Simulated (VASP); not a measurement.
# Mg (P6/mmm) in VASP: single point with LDA

Aim: the single point of Mg with LDA.

Program: VASP 6.6.1. These are calculated values, not measurements. Logs are shortened: lines on timing, memory, paths and dates and some standing lists are left out, and cuts for length are marked.

## 1. The cell of the first run

The structure is hexagonal, space group P6/mmm (No. 191). The conventional cell has a = 4.052 Å, b = 4.052 Å, c = 5.589 Å, α = 90.00°, β = 90.00°, γ = 120.00°. Within 5.3 Å of Mg (site symmetry 6/mmm) lie 6 Mg at 4.05 Å.

This isn't the form of Mg at room conditions, which is hcp.

## 2. Single point, LDA

INCAR reads:

```
SYSTEM = Mg
ALGO = Normal
EDIFF = 1E-6
ENCUT = 600
GGA_COMPAT = .False.
ISIF = 2
ISMEAR = -1
LASPH = .True.
LCHARG = .False.
LREAL = .False.
LWAVE = .False.
NBANDS = 7
NELM = 120
PREC = Accurate
SIGMA = 0.1
```

KPOINTS reads:

```
k-points
0
Gamma
  7 7 4
  0 0 0
```

POSCAR reads:

```
Mg
1.0
    4.0516743400      0.0000000000      0.0000000000
   -2.0258371700      3.5088529000      0.0000000000
    0.0000000000      0.0000000000      5.5893800000
Mg
1
Direct
    0.6666666667      0.3333333333      0.5000000000
```

Potentials or basis: VASP PAW LDA potentials, release 64 (Mg).

On the command line:

```bash
> cat potpaw_LDA.64/Mg/POTCAR > POTCAR
> mpirun -np 1 vasp_std > vasp.out
```

OUTCAR:

```text
SYSTEM = Mg
   EDIFF = 1E-6
   ENCUT = 600
   ISIF = 2
   ISMEAR = -1
   LASPH = .True.
   LREAL = .False.
   NELM = 120
   PREC = Accurate

 ion  position               nearest neighbor table
   1  0.667  0.333  0.500-

  LATTYP: Found a hexagonal cell.
 ALAT       =     4.0516743400
 C/A-ratio  =     1.3795235083

  Lattice vectors:

 A1 = (   4.0516743400,   0.0000000000,   0.0000000000)
 A2 = (  -2.0258371700,   3.5088529000,   0.0000000000)
 A3 = (   0.0000000000,   0.0000000000,   5.5893800000)

Analysis of symmetry for initial positions (statically):
=====================================================================
 Subroutine PRICEL returns:
 Original cell was already a primitive cell.

 Routine SETGRP: Setting up the symmetry group for a
 hexagonal supercell.

 Subroutine GETGRP returns: Found 24 space group operations
 (whereof 12 operations were pure point group operations)
 out of a pool of 24 trial point group operations.

The static configuration has the point symmetry D_3h.
 The point group associated with its full space group is D_6h.

Analysis of symmetry for dynamics (positions and initial velocities):
=====================================================================
 Subroutine PRICEL returns:
 Original cell was already a primitive cell.

 Routine SETGRP: Setting up the symmetry group for a
 hexagonal supercell.

 Subroutine GETGRP returns: Found 24 space group operations
 (whereof 12 operations were pure point group operations)
 out of a pool of 24 trial point group operations.

The dynamic configuration has the point symmetry D_3h.
 The point group associated with its full space group is D_6h.

 Subroutine INISYM returns: Found 24 space group operations
 (whereof 12 operations are pure point group operations),
 and found     1 'primitive' translations

----------------------------------------------------------------------------------------

                                     Primitive cell

  volume of cell :      79.4627

  direct lattice vectors                    reciprocal lattice vectors
     4.051674340  0.000000000  0.000000000     0.246811544  0.142496712  0.000000000
    -2.025837170  3.508852900  0.000000000     0.000000000  0.284993423  0.000000000
     0.000000000  0.000000000  5.589380000     0.000000000  0.000000000  0.178910720

  length of vectors
     4.051674340  4.051674335  5.589380000     0.284993423  0.284993423  0.178910720

  position of ions in fractional coordinates (direct lattice)
     0.666666667  0.333333333  0.500000000

  ion indices of the primitive-cell ions
   primitive index   ion index
                 1           1

----------------------------------------------------------------------------------------

 KPOINTS: k-points

Automatic generation of k-mesh.
 Grid dimensions read from file:
 generate k-points for:    7    7    4

 Generating k-lattice:

  Cartesian coordinates                     Fractional coordinates (reciprocal lattice)
     0.035258792  0.020356673  0.000000000     0.142857143  0.000000000  0.000000000
     0.000000000  0.040713346  0.000000000     0.000000000  0.142857143  0.000000000
     0.000000000  0.000000000  0.044727680     0.000000000  0.000000000  0.250000000

  Length of vectors
     0.040713346  0.040713346  0.044727680

  Shift w.r.t. Gamma in fractional coordinates (k-lattice)
     0.000000000  0.000000000  0.000000000

 Subroutine IBZKPT returns following result:
 ===========================================

 Found     24 irreducible k-points:

 Following reciprocal coordinates:
            Coordinates               Weight
  0.000000  0.000000  0.000000      1.000000
  0.142857  0.000000  0.000000      6.000000
  0.285714 -0.000000  0.000000      6.000000
  0.428571  0.000000  0.000000      6.000000
  0.142857  0.142857  0.000000      6.000000
  0.285714  0.142857  0.000000     12.000000
[... 16 lines left out ...]
  0.428571  0.142857  0.500000      6.000000
  0.285714  0.285714  0.500000      6.000000
   k-points           NKPTS =     24   k-points in BZ     NKDIM =     24   number of bands    NBANDS=      7
   number of dos      NEDOS =    301   number of ions     NIONS =      1
   total plane-waves  NPLWV =  49152
   dimension x,y,z NGX =    32 NGY =   32 NGZ =   48
   dimension x,y,z NGXF=    64 NGYF=   64 NGZF=   96
   ions per type =               1
   NGX,Y,Z   is equivalent  to a cutoff of  13.13, 13.13, 14.28 a.u.
   NGXF,Y,Z  is equivalent  to a cutoff of  26.26, 26.26, 28.55 a.u.
 SYSTEM =  Mg
   PREC   = accura    normal or accurate (medium, high low for compatibility)
   ISTART =      0    job   : 0-new  1-cont  2-samecut
   ICHARG =      2    charge: 1-file 2-atom 10-const
   ISPIN  =      1    spin polarized calculation?
   LNONCOLLINEAR =      F non collinear calculations
   LSORBIT =      F    spin-orbit coupling
   LASPH  =      T    aspherical Exc in radial PAW
   ENCUT  =  600.0 eV  44.10 Ry    6.64 a.u.   8.09  8.09 11.16*2*pi/ulx,y,z
   NELM   =    120;   NELMIN=  2; NELMDL= -5     # of ELM steps
   EDIFF  = 0.1E-05   stopping-criterion for ELM
   LREAL  =      F    real-space projection
   EDIFFG = 0.1E-04   stopping-criterion for IOM
   NSW    =      0    number of steps for IOM
   IBRION =     -1    ionic relax: 0-MD 1-quasi-New 2-CG
   NFREE  =      0    steps in history (QN), initial steepest desc. (CG)
   ISIF   =      2    stress and relaxation
   ISYM   =      2    0-nonsym 1-usesym 2-fastsym
   POTIM  = 0.5000    time-step for ionic-motion
   TEBEG  =    0.0;   TEEND  =   0.0 temperature during run
   PSTRESS=    0.0 pullay stress
   NELECT =       2.0000    total number of electrons
   NUPDOWN=      -1.0000    fix difference up-down
   EMIN   =  10.00;   EMAX   =-10.00  energy-range for DOS
   EFERMI =   0.00;   METHOD = LEGACY
   ISMEAR =    -1;   SIGMA  =   0.10  broadening in eV -4-tet -1-fermi 0-gaus
   EFERMI_NEDOS =   21; number of points for ismear=-14 and -15
   IALGO  =     38    algorithm
   IMIX   =      4    mixing-type and parameters
     AMIX     =   0.40;   BMIX     =  1.00
     AMIX_MAG =   1.60;   BMIX_MAG =  1.00
  volume/ion in A,a.u.               =      79.46       536.24
  Fermi-wavevector in a.u.,A,eV,Ry     =   0.479767  0.906628  3.131740  0.230176
  Thomas-Fermi vector in A             =   1.476961
   LORBIT       =      0    0 simple, 1 ext, 2 COOP (PROOUT), +10 PAW based schemes
   GGA     = CA    functional components
   LHFCALC =     F    Hartree Fock is set to
   AEXX    =    0.0000 exact exchange contribution
   IVDW    =     0    specifies the selected vdW correction
   LEPSILON=     F    determine dielectric tensor
   LRPA    =     F    only Hartree local field effects (RPA)
 non-spin polarized calculation
  energy-cutoff  :      600.00
  volume of cell :       79.46
 maximum number of plane-waves:      2663
   NGX = 17   NGY = 17   NGZ = 23

 number of electron       2.0000000 magnetization

 Free energy of the ion-electron system (eV)
  ---------------------------------------------------
  ext. energy  EPLUGINS =         0.00000000
  ---------------------------------------------------
  free energy    TOTEN  =        -0.49238947 eV

  energy without entropy =       -0.48101366  energy(sigma->0) =       -0.48670157

 E-fermi :  -1.5559     XC(G=0):  -5.0602

 val. band max:       -1.6019420253   @ k =   0.0000   0.0000   0.5000
 cond. band min:      -1.3645012746   @ k =   0.1429   0.0000   0.5000
 fundamental gap:      0.2374407507
 Fermi energy:        -1.5559335696

 k-point     1 :       0.0000    0.0000    0.0000
  band No.  band energies     occupation
      1      -4.8447      2.00000
      2       0.2769      0.00000
      3       1.7334      0.00000
      4       5.5995      0.00000
      5       5.5995      0.00000
      6       7.2267      0.00000
      7       7.2267      0.00000

 k-point     2 :       0.1429    0.0000    0.0000
  band No.  band energies     occupation
      1      -4.6009      2.00000
      2       0.5031      0.00000
      3       1.9747      0.00000
      4       3.6982      0.00000
      5       4.8488      0.00000
      6       6.2248      0.00000
      7       8.4247      0.00000

 k-point     3 :       0.2857   -0.0000    0.0000
  band No.  band energies     occupation
      1      -3.8765      2.00000
      2       1.1673      0.00000
      3       1.2243      0.00000
      4       2.7344      0.00000
      5       4.0258      0.00000
      6       5.2605      0.00000
      7       6.2942      0.00000

 k-point     4 :       0.4286    0.0000    0.0000
  band No.  band energies     occupation
      1      -2.7261      1.99998
      2      -0.8208      0.00128
      3       2.1429      0.00000
      4       3.5944      0.00000
      5       3.9105      0.00000
      6       4.4443      0.00000
      7       4.7893      0.00000

 k-point     5 :       0.1429    0.1429    0.0000
  band No.  band energies     occupation
      1      -4.1164      2.00000
      2       0.9493      0.00000
      3       2.2331      0.00000
      4       2.5936      0.00000
      5       2.9661      0.00000
      6       7.1869      0.00000
      7       7.2975      0.00000
[... 161 lines left out ...]
 k-point    22 :       0.2857    0.1429    0.5000
  band No.  band energies     occupation
      1      -2.8637      2.00000
      2       0.0252      0.00000
      3       0.5706      0.00000
      4       2.2908      0.00000
      5       3.5306      0.00000
      6       5.4568      0.00000
      7       7.1479      0.00000

 k-point    23 :       0.4286    0.1429    0.5000
  band No.  band energies     occupation
      1      -1.7970      1.83526
      2      -0.9287      0.00377
      3       0.9742      0.00000
      4       2.0440      0.00000
      5       2.1543      0.00000
      6       5.1743      0.00000
      7       6.9687      0.00000

 k-point    24 :       0.2857    0.2857    0.5000
  band No.  band energies     occupation
      1      -1.7623      1.77460
      2      -0.0616      0.00000
      3       0.4746      0.00000
      4       1.0369      0.00000
      5       2.9220      0.00000
      6       3.6325      0.00000
      7       9.1868      0.00000

------------------------ aborting loop because EDIFF is reached ----------------------------------------

  FORCE on cell =-STRESS in cart. coord.  units (eV):
  Direction    XX          YY          ZZ          XY          YZ          ZX
  --------------------------------------------------------------------------------------
  -------------------------------------------------------------------------------------
  Total       -0.9993834     -0.9993834     -0.2214181      0.0000000      0.0000000      0.0000000
  in kB      -20.1502008    -20.1502007     -4.4643717      0.0000000      0.0000000      0.0000000
  external PRESSURE =     -14.9215911 kB  Pullay stress =       0.0000000 kB

 VOLUME and BASIS-vectors are now :
 -----------------------------------------------------------------------------
  energy-cutoff  :      600.00
  volume of cell :       79.46
      direct lattice vectors                 reciprocal lattice vectors
     4.051674340  0.000000000  0.000000000     0.246811544  0.142496712  0.000000000
    -2.025837170  3.508852900  0.000000000     0.000000000  0.284993423  0.000000000
     0.000000000  0.000000000  5.589380000     0.000000000  0.000000000  0.178910720

 POSITION                                       TOTAL-FORCE (eV/Angst)
 -----------------------------------------------------------------------------------
      2.02584      1.16962      2.79469         0.000000      0.000000      0.000000
 -----------------------------------------------------------------------------------
    total drift:                                0.000000     -0.000000      0.000000

  FREE ENERGIE OF THE ION-ELECTRON SYSTEM (eV)
  ---------------------------------------------------
  free  energy   TOTEN  =        -0.4923894682 eV

  energy  without entropy=       -0.4810136649  energy(sigma->0) =       -0.48670157
```

Wall time 15 s (1 thread of Intel Xeon 8259CL, shared host); peak memory 0.18 GiB.

What came out:

* Free energy: -0.4924 eV
* Pressure: -1.5 GPa

Stress tensor (GPa, compression positive):
```
-2.02  0.00  0.00
 0.00 -2.02  0.00
 0.00  0.00 -0.45
```

Levels at points of the mesh, in eV from the Fermi level:
```tsv
k point	band 1	band 2	band 3	band 4	band 5	band 6
(0.00, 0.00, 0.00)	-3.29	1.83	3.29	7.16	7.16	8.78
(0.00, 0.00, 0.50)	-2.99	-0.05	7.32	7.32	7.99	8.02
```
